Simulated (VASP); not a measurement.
# ScGa (Cmcm) in VASP: notebook

The runs below take ScGa through single point, with r2SCAN.

Everything below comes from runs of VASP 6.6.1. Logs are shortened: lines on timing, memory, paths and dates and some standing lists are left out, and cuts for length are marked.

### 1 The cell of the first run

Symmetry: Cmcm, No. 63, orthorhombic system. The conventional cell has a = 3.421 Å, b = 10.228 Å, c = 3.969 Å, α = 90.00°, β = 90.00°, γ = 90.00°. Within 3.8 Å of Sc (site symmetry m2m) lie 7 Ga at 2.73 to 2.90 Å and 8 Sc at 3.29 to 3.70 Å. Ga (site symmetry m2m) has 4 Ga at 2.52 to 3.42 Å and 7 Sc at 2.73 to 2.90 Å within 3.5 Å.

### 2 Single point, r2SCAN

POSCAR

```
ScGa
1.0
    1.7103504719     -5.1142240494      0.0000000000
    1.7103504719      5.1142240494      0.0000000000
    0.0000000000      0.0000000000      3.9686915653
Sc Ga
2 2
Direct
    0.8471945308      0.1528054692      0.7500000000
    0.1528054692      0.8471945308      0.2500000000
    0.5761106450      0.4238893550      0.7500000000
    0.4238893550      0.5761106450      0.2500000000
```

INCAR.step1

```
  ALGO = Normal
  EDIFF = 1E-4
  ENCUT = 520
  GGA = PE
  ISMEAR = 0
  LASPH = T
  LCHARG = F
  LREAL = F
  LUSENCCL = F
  LWAVE = T
  NBANDS = 32
  NELM = 100
  PREC = Accurate
  SIGMA = 0.1
```

INCAR.step2

```
  ALGO = Normal
  EDIFF = 1E-6
  ENCUT = 520
  ISIF = 2
  ISMEAR = 0
  ISTART = 1
  LASPH = T
  LCHARG = F
  LMIXTAU = T
  LREAL = F
  LUSENCCL = F
  LWAVE = F
  METAGGA = R2SCAN
  NBANDS = 32
  NELM = 100
  PREC = Accurate
  SIGMA = 0.1
```

KPOINTS

```
k-points
0
Gamma
  12 12 12
```

Potentials or basis: VASP PAW PBE potentials, release 64 (Sc_sv, Ga_d).

Command:

```
$ cat potpaw_PBE.64/Sc_sv/POTCAR potpaw_PBE.64/Ga_d/POTCAR > POTCAR
$ cp INCAR.step1 INCAR
$ mpirun -np 1 vasp_std > vasp.out
$ cp INCAR.step2 INCAR
$ mpirun -np 1 vasp_std > vasp.out
```

OUTCAR:

```text
EDIFF = 1E-6
   ENCUT = 520
   ISIF = 2
   ISMEAR = 0
   ISTART = 1
   LASPH = T
   LREAL = F
   METAGGA = R2SCAN
   NELM = 100
   PREC = Accurate

 ion  position               nearest neighbor table
   1  0.847  0.153  0.750-   4 2.73   4 2.73   4 2.73   4 2.73   3 2.77   3 2.90   3 2.90   2 3.29
                             2 3.29   2 3.29   2 3.29
   2  0.153  0.847  0.250-   3 2.73   3 2.73   3 2.73   3 2.73   4 2.77   4 2.90   4 2.90   1 3.29
                             1 3.29   1 3.29   1 3.29
   3  0.576  0.424  0.750-   4 2.52   4 2.52   2 2.73   2 2.73   2 2.73   2 2.73   1 2.77   1 2.90
                             1 2.90
   4  0.424  0.576  0.250-   3 2.52   3 2.52   1 2.73   1 2.73   1 2.73   1 2.73   2 2.77   2 2.90
                             2 2.90

  LATTYP: Found a base centered orthorhombic cell.
 ALAT       =     3.4207009438
 B/A-ratio  =     2.9901614514
 C/A-ratio  =     1.1601983425

  Lattice vectors:

 A1 = (   1.7103504719,  -5.1142240494,   0.0000000000)
 A2 = (   1.7103504719,   5.1142240494,   0.0000000000)
 A3 = (   0.0000000000,   0.0000000000,   3.9686915653)

Analysis of symmetry for initial positions (statically):
=====================================================================
 Subroutine PRICEL returns:
 Original cell was already a primitive cell.

 Routine SETGRP: Setting up the symmetry group for a
 base centered orthorhombic supercell.

 Subroutine GETGRP returns: Found  8 space group operations
 (whereof  4 operations were pure point group operations)
 out of a pool of  8 trial point group operations.

The static configuration has the point symmetry C_2h.
 The point group associated with its full space group is D_2h.

Analysis of symmetry for dynamics (positions and initial velocities):
=====================================================================
 Subroutine PRICEL returns:
 Original cell was already a primitive cell.

 Routine SETGRP: Setting up the symmetry group for a
 base centered orthorhombic supercell.

 Subroutine GETGRP returns: Found  8 space group operations
 (whereof  4 operations were pure point group operations)
 out of a pool of  8 trial point group operations.

The dynamic configuration has the point symmetry C_2h.
 The point group associated with its full space group is D_2h.

 Subroutine INISYM returns: Found  8 space group operations
 (whereof  4 operations are pure point group operations),
 and found     1 'primitive' translations

----------------------------------------------------------------------------------------

                                     Primitive cell

  volume of cell :      69.4292

  direct lattice vectors                    reciprocal lattice vectors
     1.710350472 -5.114224049  0.000000000     0.292337745 -0.097766542  0.000000000
     1.710350472  5.114224049  0.000000000     0.292337745  0.097766542 -0.000000000
     0.000000000  0.000000000  3.968691565    -0.000000000  0.000000000  0.251972214

  length of vectors
     5.392641872  5.392641872  3.968691565     0.308252581  0.308252581  0.251972214

  position of ions in fractional coordinates (direct lattice)
     0.847194531  0.152805469  0.750000000
     0.152805469  0.847194531  0.250000000
     0.576110645  0.423889355  0.750000000
     0.423889355  0.576110645  0.250000000

  ion indices of the primitive-cell ions
   primitive index   ion index
                 1           1
                 2           2
                 3           3
                 4           4

----------------------------------------------------------------------------------------

 KPOINTS: k-points

Automatic generation of k-mesh.
 Grid dimensions read from file:
 generate k-points for:   12   12   12

 Generating k-lattice:

  Cartesian coordinates                     Fractional coordinates (reciprocal lattice)
     0.024361479 -0.008147212  0.000000000     0.083333333 -0.000000000  0.000000000
     0.024361479  0.008147212 -0.000000000    -0.000000000  0.083333333  0.000000000
    -0.000000000  0.000000000  0.020997684     0.000000000  0.000000000  0.083333333

  Length of vectors
     0.025687715  0.025687715  0.020997684

  Shift w.r.t. Gamma in fractional coordinates (k-lattice)
     0.000000000  0.000000000  0.000000000

 Subroutine IBZKPT returns following result:
 ===========================================

 Found    301 irreducible k-points:

 Following reciprocal coordinates:
            Coordinates               Weight
  0.000000  0.000000  0.000000      1.000000
  0.083333  0.000000  0.000000      4.000000
  0.166667  0.000000  0.000000      4.000000
  0.250000  0.000000  0.000000      4.000000
  0.333333  0.000000  0.000000      4.000000
  0.416667  0.000000  0.000000      4.000000
[... 16 lines left out ...]
  0.500000  0.166667  0.000000      4.000000
 -0.416667  0.166667  0.000000      4.000000
 [... further k-points ...]
   k-points           NKPTS =    301   k-points in BZ     NKDIM =    301   number of bands    NBANDS=     32
   number of dos      NEDOS =    301   number of ions     NIONS =      4
   total plane-waves  NPLWV =  48000
   dimension x,y,z NGX =    40 NGY =   40 NGZ =   30
   dimension x,y,z NGXF=    80 NGYF=   80 NGZF=   60
   ions per type =               2   2
   NGX,Y,Z   is equivalent  to a cutoff of  12.33, 12.33, 12.57 a.u.
   NGXF,Y,Z  is equivalent  to a cutoff of  24.66, 24.66, 25.13 a.u.
 SYSTEM =  unknown system
   PREC   = accura    normal or accurate (medium, high low for compatibility)
   ISTART =      1    job   : 0-new  1-cont  2-samecut
   ICHARG =      0    charge: 1-file 2-atom 10-const
   ISPIN  =      1    spin polarized calculation?
   LNONCOLLINEAR =      F non collinear calculations
   LSORBIT =      F    spin-orbit coupling
   LASPH  =      T    aspherical Exc in radial PAW
   ENCUT  =  520.0 eV  38.22 Ry    6.18 a.u.  10.03 10.03  7.38*2*pi/ulx,y,z
   NELM   =    100;   NELMIN=  2; NELMDL=  0     # of ELM steps
   EDIFF  = 0.1E-05   stopping-criterion for ELM
   LREAL  =      F    real-space projection
   EDIFFG = 0.1E-04   stopping-criterion for IOM
   NSW    =      0    number of steps for IOM
   IBRION =     -1    ionic relax: 0-MD 1-quasi-New 2-CG
   NFREE  =      0    steps in history (QN), initial steepest desc. (CG)
   ISIF   =      2    stress and relaxation
   ISYM   =      2    0-nonsym 1-usesym 2-fastsym
   POTIM  = 0.5000    time-step for ionic-motion
   TEBEG  =    0.0;   TEEND  =   0.0 temperature during run
   PSTRESS=    0.0 pullay stress
   NELECT =      48.0000    total number of electrons
   NUPDOWN=      -1.0000    fix difference up-down
   EMIN   =  10.00;   EMAX   =-10.00  energy-range for DOS
   EFERMI =   0.00;   METHOD = LEGACY
   ISMEAR =     0;   SIGMA  =   0.10  broadening in eV -4-tet -1-fermi 0-gaus
   EFERMI_NEDOS =   21; number of points for ismear=-14 and -15
   IALGO  =     38    algorithm
   IMIX   =      4    mixing-type and parameters
     AMIX     =   0.40;   BMIX     =  1.00
     AMIX_MAG =   1.60;   BMIX_MAG =  1.00
  volume/ion in A,a.u.               =      17.36       117.13
  Fermi-wavevector in a.u.,A,eV,Ry     =   1.447575  2.735521 28.510659  2.095474
  Thomas-Fermi vector in A             =   2.565515
   LORBIT       =      0    0 simple, 1 ext, 2 COOP (PROOUT), +10 PAW based schemes
   METAGGA = R2SCAN    functional components
   LHFCALC =     F    Hartree Fock is set to
   AEXX    =    0.0000 exact exchange contribution
   IVDW    =     0    specifies the selected vdW correction
   LEPSILON=     F    determine dielectric tensor
   LRPA    =     F    only Hartree local field effects (RPA)
 non-spin polarized calculation
 Gauss-broadening in eV      SIGMA  =   0.10
  energy-cutoff  :      520.00
  volume of cell :       69.43
 maximum number of plane-waves:      1891
   NGX = 21   NGY = 21   NGZ = 15

 number of electron      48.0000002 magnetization

 Free energy of the ion-electron system (eV)
  ---------------------------------------------------
  ext. energy  EPLUGINS =         0.00000000
  ---------------------------------------------------
  free energy    TOTEN  =       -47.98771116 eV

  energy without entropy =      -47.97036691  energy(sigma->0) =      -47.97903904

 E-fermi :   6.0117     XC(G=0): -12.3953

 val. band max:        6.0113629139   @ k =   0.4167   0.0000   0.2500
 cond. band min:       6.0146374115   @ k =   0.3333   0.1667   0.2500
 fundamental gap:      0.0032744977
 Fermi energy:         6.0116596222

 k-point     1 :       0.0000    0.0000    0.0000
  band No.  band energies     occupation
      1     -45.2667      2.00000
      2     -45.2227      2.00000
      3     -23.0548      2.00000
      4     -23.0231      2.00000
      5     -22.8955      2.00000
      6     -22.8822      2.00000
[... 24 lines left out ...]
     31       9.2644      0.00000
     32      10.2076      0.00000

 k-point     2 :       0.0833    0.0000    0.0000
  band No.  band energies     occupation
      1     -45.2651      2.00000
      2     -45.2226      2.00000
      3     -23.0522      2.00000
      4     -23.0197      2.00000
      5     -22.9169      2.00000
      6     -22.8835      2.00000
[... 24 lines left out ...]
     31       9.5881      0.00000
     32      10.4087      0.00000

 k-point     3 :       0.1667    0.0000    0.0000
  band No.  band energies     occupation
      1     -45.2606      2.00000
      2     -45.2224      2.00000
      3     -23.0460      2.00000
      4     -23.0099      2.00000
      5     -22.9545      2.00000
      6     -22.8875      2.00000
[... 24 lines left out ...]
     31      10.3068      0.00000
     32      10.5368      0.00000

 k-point     4 :       0.2500    0.0000    0.0000
  band No.  band energies     occupation
      1     -45.2538      2.00000
      2     -45.2226      2.00000
      3     -23.0422      2.00000
      4     -22.9970      2.00000
      5     -22.9950      2.00000
      6     -22.8983      2.00000
[... 654 lines left out ...]
     31       9.8876      0.00000
     32      10.1702      0.00000

 k-point    23 :       0.5000    0.1667    0.0000
  band No.  band energies     occupation
      1     -45.2438      2.00000
      2     -45.2262      2.00000
      3     -23.0533      2.00000
      4     -23.0301      2.00000
      5     -22.9685      2.00000
      6     -22.9130      2.00000
[... 24 lines left out ...]
     31       9.5706      0.00000
     32      10.2828      0.00000

 k-point    24 :      -0.4167    0.1667    0.0000
  band No.  band energies     occupation
      1     -45.2516      2.00000
      2     -45.2248      2.00000
      3     -23.0297      2.00000
      4     -23.0045      2.00000
      5     -22.9872      2.00000
      6     -22.9023      2.00000
[... 24 lines left out ...]
     31       9.5528      0.00000
     32      10.5661      0.00000

 [... further k-points ...]

------------------------ aborting loop because EDIFF is reached ----------------------------------------

  FORCE on cell =-STRESS in cart. coord.  units (eV):
  Direction    XX          YY          ZZ          XY          YZ          ZX
  --------------------------------------------------------------------------------------
  -------------------------------------------------------------------------------------
  Total        5.4031679      5.4121863      5.3965440      0.0000000     -0.0000000      0.0000000
  in kB      124.6857550    124.8938686    124.5328989      0.0000000     -0.0000000      0.0000000
  external PRESSURE =     124.7041742 kB  Pullay stress =       0.0000000 kB

 VOLUME and BASIS-vectors are now :
 -----------------------------------------------------------------------------
  energy-cutoff  :      520.00
  volume of cell :       69.43
      direct lattice vectors                 reciprocal lattice vectors
     1.710350472 -5.114224049  0.000000000     0.292337745 -0.097766542  0.000000000
     1.710350472  5.114224049  0.000000000     0.292337745  0.097766542 -0.000000000
     0.000000000  0.000000000  3.968691565    -0.000000000  0.000000000  0.251972214

 POSITION                                       TOTAL-FORCE (eV/Angst)
 -----------------------------------------------------------------------------------
      1.71035     -3.55126      2.97652         0.000000      0.009276      0.000000
      1.71035      3.55126      0.99217         0.000000     -0.009276      0.000000
      1.71035     -0.77849      2.97652         0.000000      0.003304     -0.000000
      1.71035      0.77849      0.99217         0.000000     -0.003304     -0.000000
 -----------------------------------------------------------------------------------
    total drift:                                0.000000      0.000000     -0.000000

  FREE ENERGIE OF THE ION-ELECTRON SYSTEM (eV)
  ---------------------------------------------------
  free  energy   TOTEN  =       -47.9877111636 eV

  energy  without entropy=      -47.9703669066  energy(sigma->0) =      -47.97903904
```

Run time: 17 min. Hardware: 1 × NVIDIA H100 80GB with 1 thread of AMD EPYC 7R13 (Zen 3), shared host; peak memory 1.7 GiB.

Results:

```
Free energy            : -47.9877 eV
Pressure               : 12.5 GPa
Largest force          : 0.009 eV/Å
Band gap on the k mesh : zero (bands 24 and 25 overlap by 2.07 eV)
```

Forces in eV/Å, atoms in the order of the input:
```
Sc   0.000  0.009  0.000
Sc   0.000 -0.009  0.000
Ga   0.000  0.003  0.000
Ga   0.000 -0.003  0.000
```

Caveat: the cell stands under pressure; the PAW data sets were made with another functional, which shifts forces and pressure a little.

### 3 Single point, r2SCAN

This run uses another cell than the first one, of 14.01 Å³/atom.

POSCAR

```
ScGa
1.0
    1.4869383940     -4.9211345591      0.0000000000
    1.4869383940      4.9211345591      0.0000000000
    0.0000000000      0.0000000000      3.8278961253
Sc Ga
2 2
Direct
    0.8369290479      0.1630709521      0.7500000000
    0.1630709521      0.8369290479      0.2500000000
    0.5711416553      0.4288583447      0.7500000000
    0.4288583447      0.5711416553      0.2500000000
```

INCAR.step1

```
SYSTEM = ScGa
ALGO = Normal ; EDIFF = 1E-4
ENCUT = 520 ; GGA = PE
ISMEAR = 0 ; LASPH = .True.
LCHARG = .False. ; LREAL = .False.
LUSENCCL = .False. ; LWAVE = .True.
NBANDS = 32 ; NELM = 80
PREC = Accurate ; SIGMA = 0.1
```

INCAR.step2

```
SYSTEM = ScGa
ALGO = Normal ; EDIFF = 1E-6
ENCUT = 520 ; ISIF = 2
ISMEAR = 0 ; ISTART = 1
LASPH = .True. ; LCHARG = .True.
LELF = .True. ; LMIXTAU = .True.
LREAL = .False. ; LUSENCCL = .False.
LVHAR = .True. ; LWAVE = .False.
METAGGA = R2SCAN ; NBANDS = 32
NELM = 80 ; PREC = Accurate
SIGMA = 0.1
```

KPOINTS

```
k-points
0
Gamma
  14 14 12
  0 0 0
```

Potentials or basis: VASP PAW PBE potentials, release 64 (Sc_sv, Ga_d).

Command:

```
$ cat potpaw_PBE.64/Sc_sv/POTCAR potpaw_PBE.64/Ga_d/POTCAR > POTCAR
$ cp INCAR.step1 INCAR
$ mpirun -np 1 vasp_std > vasp.out
$ cp INCAR.step2 INCAR
$ mpirun -np 1 vasp_std > vasp.out
```

It used 1300 s of CPU time on 1 × NVIDIA H100 80GB with 1 thread of AMD EPYC 7R13 Processor (Zen 3) (shared host).

The run converged. Its results:

| Quantity | Value |
| --- | --- |
| Free energy | -45.5516 eV |
| Pressure | 51.0 GPa |
| Largest force | 0.019 eV/Å |
| Band gap on the k mesh | zero (bands 24 and 25 overlap by 2.03 eV) |

Forces on the atoms (eV/Å):
```
Sc   0.000  0.019  0.000
Sc   0.000 -0.019  0.000
Ga   0.000  0.009  0.000
Ga   0.000 -0.009  0.000
```

Stress tensor (GPa, compression positive):
```
50.82  0.00  0.00
 0.00 51.02  0.00
 0.00  0.00 51.06
```

Levels at points of the mesh, in eV from the Fermi level:
| k point | band 22 | band 23 | band 24 | band 25 | band 26 | band 27 |
| --- | --- | --- | --- | --- | --- | --- |
| (0.00, 0.00, 0.00) | -1.88 | -1.35 | 0.93 | 1.61 | 2.36 | 2.56 |
| (0.50, 0.00, 0.00) | -2.77 | -2.11 | -0.43 | -0.16 | 0.14 | 2.36 |
| (0.50, 0.50, 0.00) | -2.27 | -0.98 | -0.08 | 1.45 | 2.58 | 2.75 |
| (0.00, 0.00, 0.50) | -2.46 | -1.21 | -1.21 | 1.73 | 1.73 | 2.52 |
| (0.50, 0.00, 0.50) | -2.99 | -2.40 | -2.40 | 0.08 | 0.08 | 3.44 |
| (0.50, 0.50, 0.50) | -4.30 | 0.26 | 0.26 | 2.29 | 2.29 | 2.35 |

Caveat: the cell stands under pressure; the PAW data sets were made with another functional, which shifts forces and pressure a little.

(Part 1 of 2 ends here.)
